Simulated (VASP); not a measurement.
# WN2 (P-6m2): band edges, masses and strain, part 11 of 11

Wanted: where the band edges of WN2 lie, how heavy the carriers are and how strain moves the gap. The start is a computed cell from the Materials Project.

VASP 6.6.1, plane waves and PAW; the level of theory is named at each step.

So far. Step 24 (Bands of the strained cell): The run ends at a pressure of -14.01 GPa, with forces up to 7.5e-4 eV/Å. Step 26 (Orbitals for bands with HSE06): At this level the gap is 1.24 eV on the k-mesh of the self-consistent run, which can miss the band edges.

### Step 27. Bands with HSE06 (continued)

Level of this step: HSE06; plane waves and PAW (W, N) (VASP).

OUTCAR, selected parts (step 27):

```text
   k-points           NKPTS =     21   k-points in BZ     NKDIM =    144   number of bands    NBANDS=     14

   NELECT =      16.0000    total number of electrons

  exchange ACFDT corr.  =         0.00000000  see jH, gK, PRB 81, 115126

 E-fermi :   7.9205

 k-point     1 :       0.0000    0.0000    0.0000
  band No.  band energies     occupation
    ...
      4       0.8727      2.00000
      5       0.8727      2.00000
      6       5.4239      2.00000
      7       5.4239      2.00000
      8       6.4134      2.00000
      9       9.7579      0.00000
     10       9.7579      0.00000
     11      12.2940      0.00000
     12      13.0519      0.00000
     13      13.0519      0.00000
    ...

  Total       -1.8506305     -1.8506305     -2.2336365      0.0000000     -0.0000000      0.0000000
  in kB     -103.1843472   -103.1843472   -124.5393513      0.0000000     -0.0000000      0.0000000
  external PRESSURE =    -110.3026819 kB  Pullay stress =       0.0000000 kB

 POSITION                                       TOTAL-FORCE (eV/Angst)
 -----------------------------------------------------------------------------------
      1.45821      0.84190      1.95055        -0.000000     -0.000000      0.000000
      0.00000      0.00000      3.19379        -0.000000      0.000000     -0.179789
      0.00000      0.00000      0.70732         0.000000      0.000000      0.179789
 -----------------------------------------------------------------------------------
    total drift:                                0.000000     -0.000000     -0.000000

  FREE ENERGIE OF THE ION-ELECTRON SYSTEM (eV)
  ---------------------------------------------------
  free  energy   TOTEN  =       -36.5969355937 eV

  energy  without entropy=      -36.5969355937  energy(sigma->0) =      -36.59693559

[... 7 parts as in an earlier step ...]

[... 9 further parts left out ...]
```

This step gave:

- SCF cycles: 8
- free energy (TOTEN): -36.60 eV
- Fermi energy: 7.920 eV
- pressure: -11.03 GPa
- least gap on mesh and path: 1.628 eV
- least direct gap on mesh and path: 2.049 eV
- least direct gap at k: 0.2857, 0.2857, 0.5

Electronic bands along the path, in eV, zero at the valence-band top; v1 is the highest filled band, c1 the lowest empty one:

```
          point     v4     v3     v2     v1    c1    c2    c3    c4
              Γ  -6.93  -2.38  -2.38  -1.39  1.96  1.96  4.49  5.25
0.57 of the way  -6.10  -3.80  -3.08  -2.77  2.77  2.98  5.58  7.43
              M  -5.71  -4.47  -3.65  -2.58  3.82  4.09  6.42  8.59
0.57 of the way  -6.97  -6.20  -2.06  -1.73  2.45  5.22  5.87  9.06
              K  -7.97  -6.73  -1.53  -1.13  1.63  5.65  5.69  9.31
0.57 of the way  -6.36  -4.04  -2.64  -2.37  2.41  2.93  5.25  7.13
              Γ  -6.93  -2.38  -2.38  -1.39  1.96  1.96  4.49  5.25
0.43 of the way  -6.65  -3.33  -3.33  -1.86  2.76  2.76  4.72  5.20
              A  -5.71  -4.98  -4.98  -3.78  3.30  3.30  5.62  5.62
0.43 of the way  -6.36  -6.14  -3.77  -2.68  3.71  3.95  4.38  5.21
              L  -7.22  -6.31  -2.30  -1.38  4.52  4.60  5.17  5.64
0.57 of the way  -6.90  -5.63  -2.99  -0.68  2.39  3.70  5.39  6.13
              H  -6.99  -4.42  -4.23   0.00  2.17  2.36  5.32  6.71
0.57 of the way  -6.26  -6.06  -3.52  -2.35  3.22  4.10  4.72  5.18
              A  -5.71  -4.98  -4.98  -3.78  3.30  3.30  5.62  5.62
      jump to L  -7.22  -6.31  -2.30  -1.38  4.52  4.60  5.17  5.64
0.43 of the way  -7.04  -4.71  -2.45  -2.40  4.23  4.26  5.73  6.95
              M  -5.71  -4.47  -3.65  -2.58  3.82  4.09  6.42  8.59
      jump to K  -7.97  -6.73  -1.53  -1.13  1.63  5.65  5.69  9.31
0.43 of the way  -8.49  -5.37  -2.22  -1.15  1.83  4.03  6.51  7.68
              H  -6.99  -4.42  -4.23   0.00  2.17  2.36  5.32  6.71
```

Of the projections kept (W, N), the largest for each band there; the rest of the weight can lie on other orbitals:

```
point      v4      v3      v2      v1      c1      c2      c3      c4
    Γ  N 0.51  W 0.53  W 0.53  W 0.82  W 0.72  W 0.72  N 0.52  W 0.65
    M  N 0.83  W 0.60  N 0.61  W 0.88  W 0.87  W 0.99  W 0.65  W 0.57
    K  N 0.69  W 0.66  W 0.89  N 0.75  W 0.92  W 0.79  W 0.83  W 0.52
    Γ  N 0.51  W 0.53  W 0.53  W 0.82  W 0.72  W 0.72  N 0.52  W 0.65
    A  N 0.72  W 0.72  W 0.72  W 0.87  W 0.88  W 0.88  N 0.55  N 0.55
    L  N 0.80  W 0.65  W 0.84  N 0.68  W 0.88  W 0.94  W 0.69  W 0.79
```

The electronic bands as a text plot (rows in eV, shown from -8.0 to 5.0 only):

```
    4.7 |++      ++    +     ++++   + +++++     ++++         +
    4.2 |       +                    ++   ++       ++   ++++  +
    3.6 |      ++       +          +++  ++ ++  +    +++    +
    3.1 |    ++  ++      ++     ++++  ++     +     +   +       +
    2.6 |   ++         +++++   +            + +   +             +
    2.0 |+++       ++ +    ++++              ++ ++            +++
    1.5 |            +                         +            ++
    0.9 |
    0.4 |
   -0.2 |                                    ***                *
   -0.7 |                                   *                  *
   -1.2 |*         ****      **           **    **          ***
   -1.8 | **       *****    *  *       ***        *     *    *
   -2.3 |****   ***    ******** *     ******    ** *    ****  *
   -2.9 |  ***** *      ***      *   **     *     * *
   -3.4 |   * ***          *   *   **        * *   * **   *    *
   -3.9 |    **          **     * *  *                 *  **    *
   -4.5 |      **                *  *         *     *    *     **
   -5.0 |               *         **         *       ****
   -5.6 |      ****               ***       *  *    ****      *
   -6.1 |   ***  *     * **      *  **    **    *******   ** *
   -6.6 | **      *******  ** *** ** *****  *  ***  ****    *
   -7.2 |**        *        **      *  ***** **     *   **      *
   -7.7 |  *        ***    *     *   *    **       *           *
         Γ      M   K        Γ    A       L   H       A|L  M|K  H
```

Force by atom:

```
atom  x (eV/Å)  y (eV/Å)  z (eV/Å)   size
  W1     0.000     0.000     0.000  0.000
  N2     0.000     0.000    -0.180  0.180
  N3     0.000     0.000     0.180  0.180
```

At this level the gap is 1.63 eV. Forces of up to 0.18 eV/Å remain, so this geometry is not at rest at this level.

### Step 28. Summary of results

```json
{"gap, LDA": "1.16 eV", "gap with spin-orbit coupling": "0.842 eV", "gap, HSE06 without spin-orbit coupling": "1.63 eV", "electron masses, over the table's valid entries, with spin-orbit coupling": "0.34 to 1.5 electron masses", "hole masses, over the table's valid entries, with spin-orbit coupling": "0.34 to 0.41 electron masses", "mean electronic dielectric constant": "13.6"}
```

In words: In this P-6m2 structure the LDA gap is 1.16 eV and indirect; the smallest direct gap is 1.43 eV. A later run at the same level meets a smaller gap, 1.154 eV, at a k point that the dense mesh and the path miss, so 1.159 eV is an upper bound. Spin-orbit coupling changes the gap by -312 meV on the same mesh. HSE06, on a coarser mesh, gives 1.63 eV, 0.47 eV more. The masses of the two step lengths differ by up to 1 %, so the edges with valid masses are near parabolic there; other directions were not tested. The strain series leaves spin-orbit coupling out, which matters to this gap, so its slopes would differ with it. An edge lies off the Cartesian axes of reciprocal space, where x, y and z need not be principal axes, so masses along them can mix longitudinal and transverse values. Stretching all axes by 0.5 % moves the gap by -49 meV. Where a small direct gap sets a mass, a semilocal functional that makes the gap too small makes the mass too light; phonons, excitons and temperature are left out.

Wall times in the study that this comes from, which may hold more runs than are used here (VASP, WN2, 3 atoms, cutoff 520 eV), all on 4 MPI ranks of Intel Xeon Platinum 8488C (Sapphire Rapids), shared host:

| run | level | k-mesh | runs | wall time |
| --- | --- | --- | --- | --- |
| relaxation of atoms | LDA | 10×10×8 | 9 | 14 to 41 s each |
| SCF and bands | LDA | 16×16×10 | 1 | 38 s |
| SCF and bands | LDA | 10×10×8 | 10 | 13 to 35 s each |
| SCF and bands | LDA, spin-orbit | 10×10×8 | 2 | 78 s to 1.7 min each |
| DFPT phonons and dielectric response | LDA | 16×16×10 | 1 | 8.6 min |
| SCF | PBE | 6×6×4 | 1 | 5.4 s |
| SCF and bands | HSE06 | 6×6×4 | 1 | 15 min |

[Lines on the potential files, build, host, timing and source positions are cut from VASP's logs without a mark.]

[Logs are printed without paths, hosts, clocks, repeated set-up lines and the standing remarks that a program may print on its own settings, such as how far it seeks lower states.]

[Hosts, paths, dates, database ids (printed as entryN), source tags and the programs' standing remarks are cut or masked in the printed files.]

[In band tables of VASP the shares of atoms and orbitals are scaled to a sum of 1 inside the atoms' spheres.]

[Gaps and slopes under strain along one axis are those of the sampled path and mesh points; where strain splits equal valleys, another of them can be the edge.]
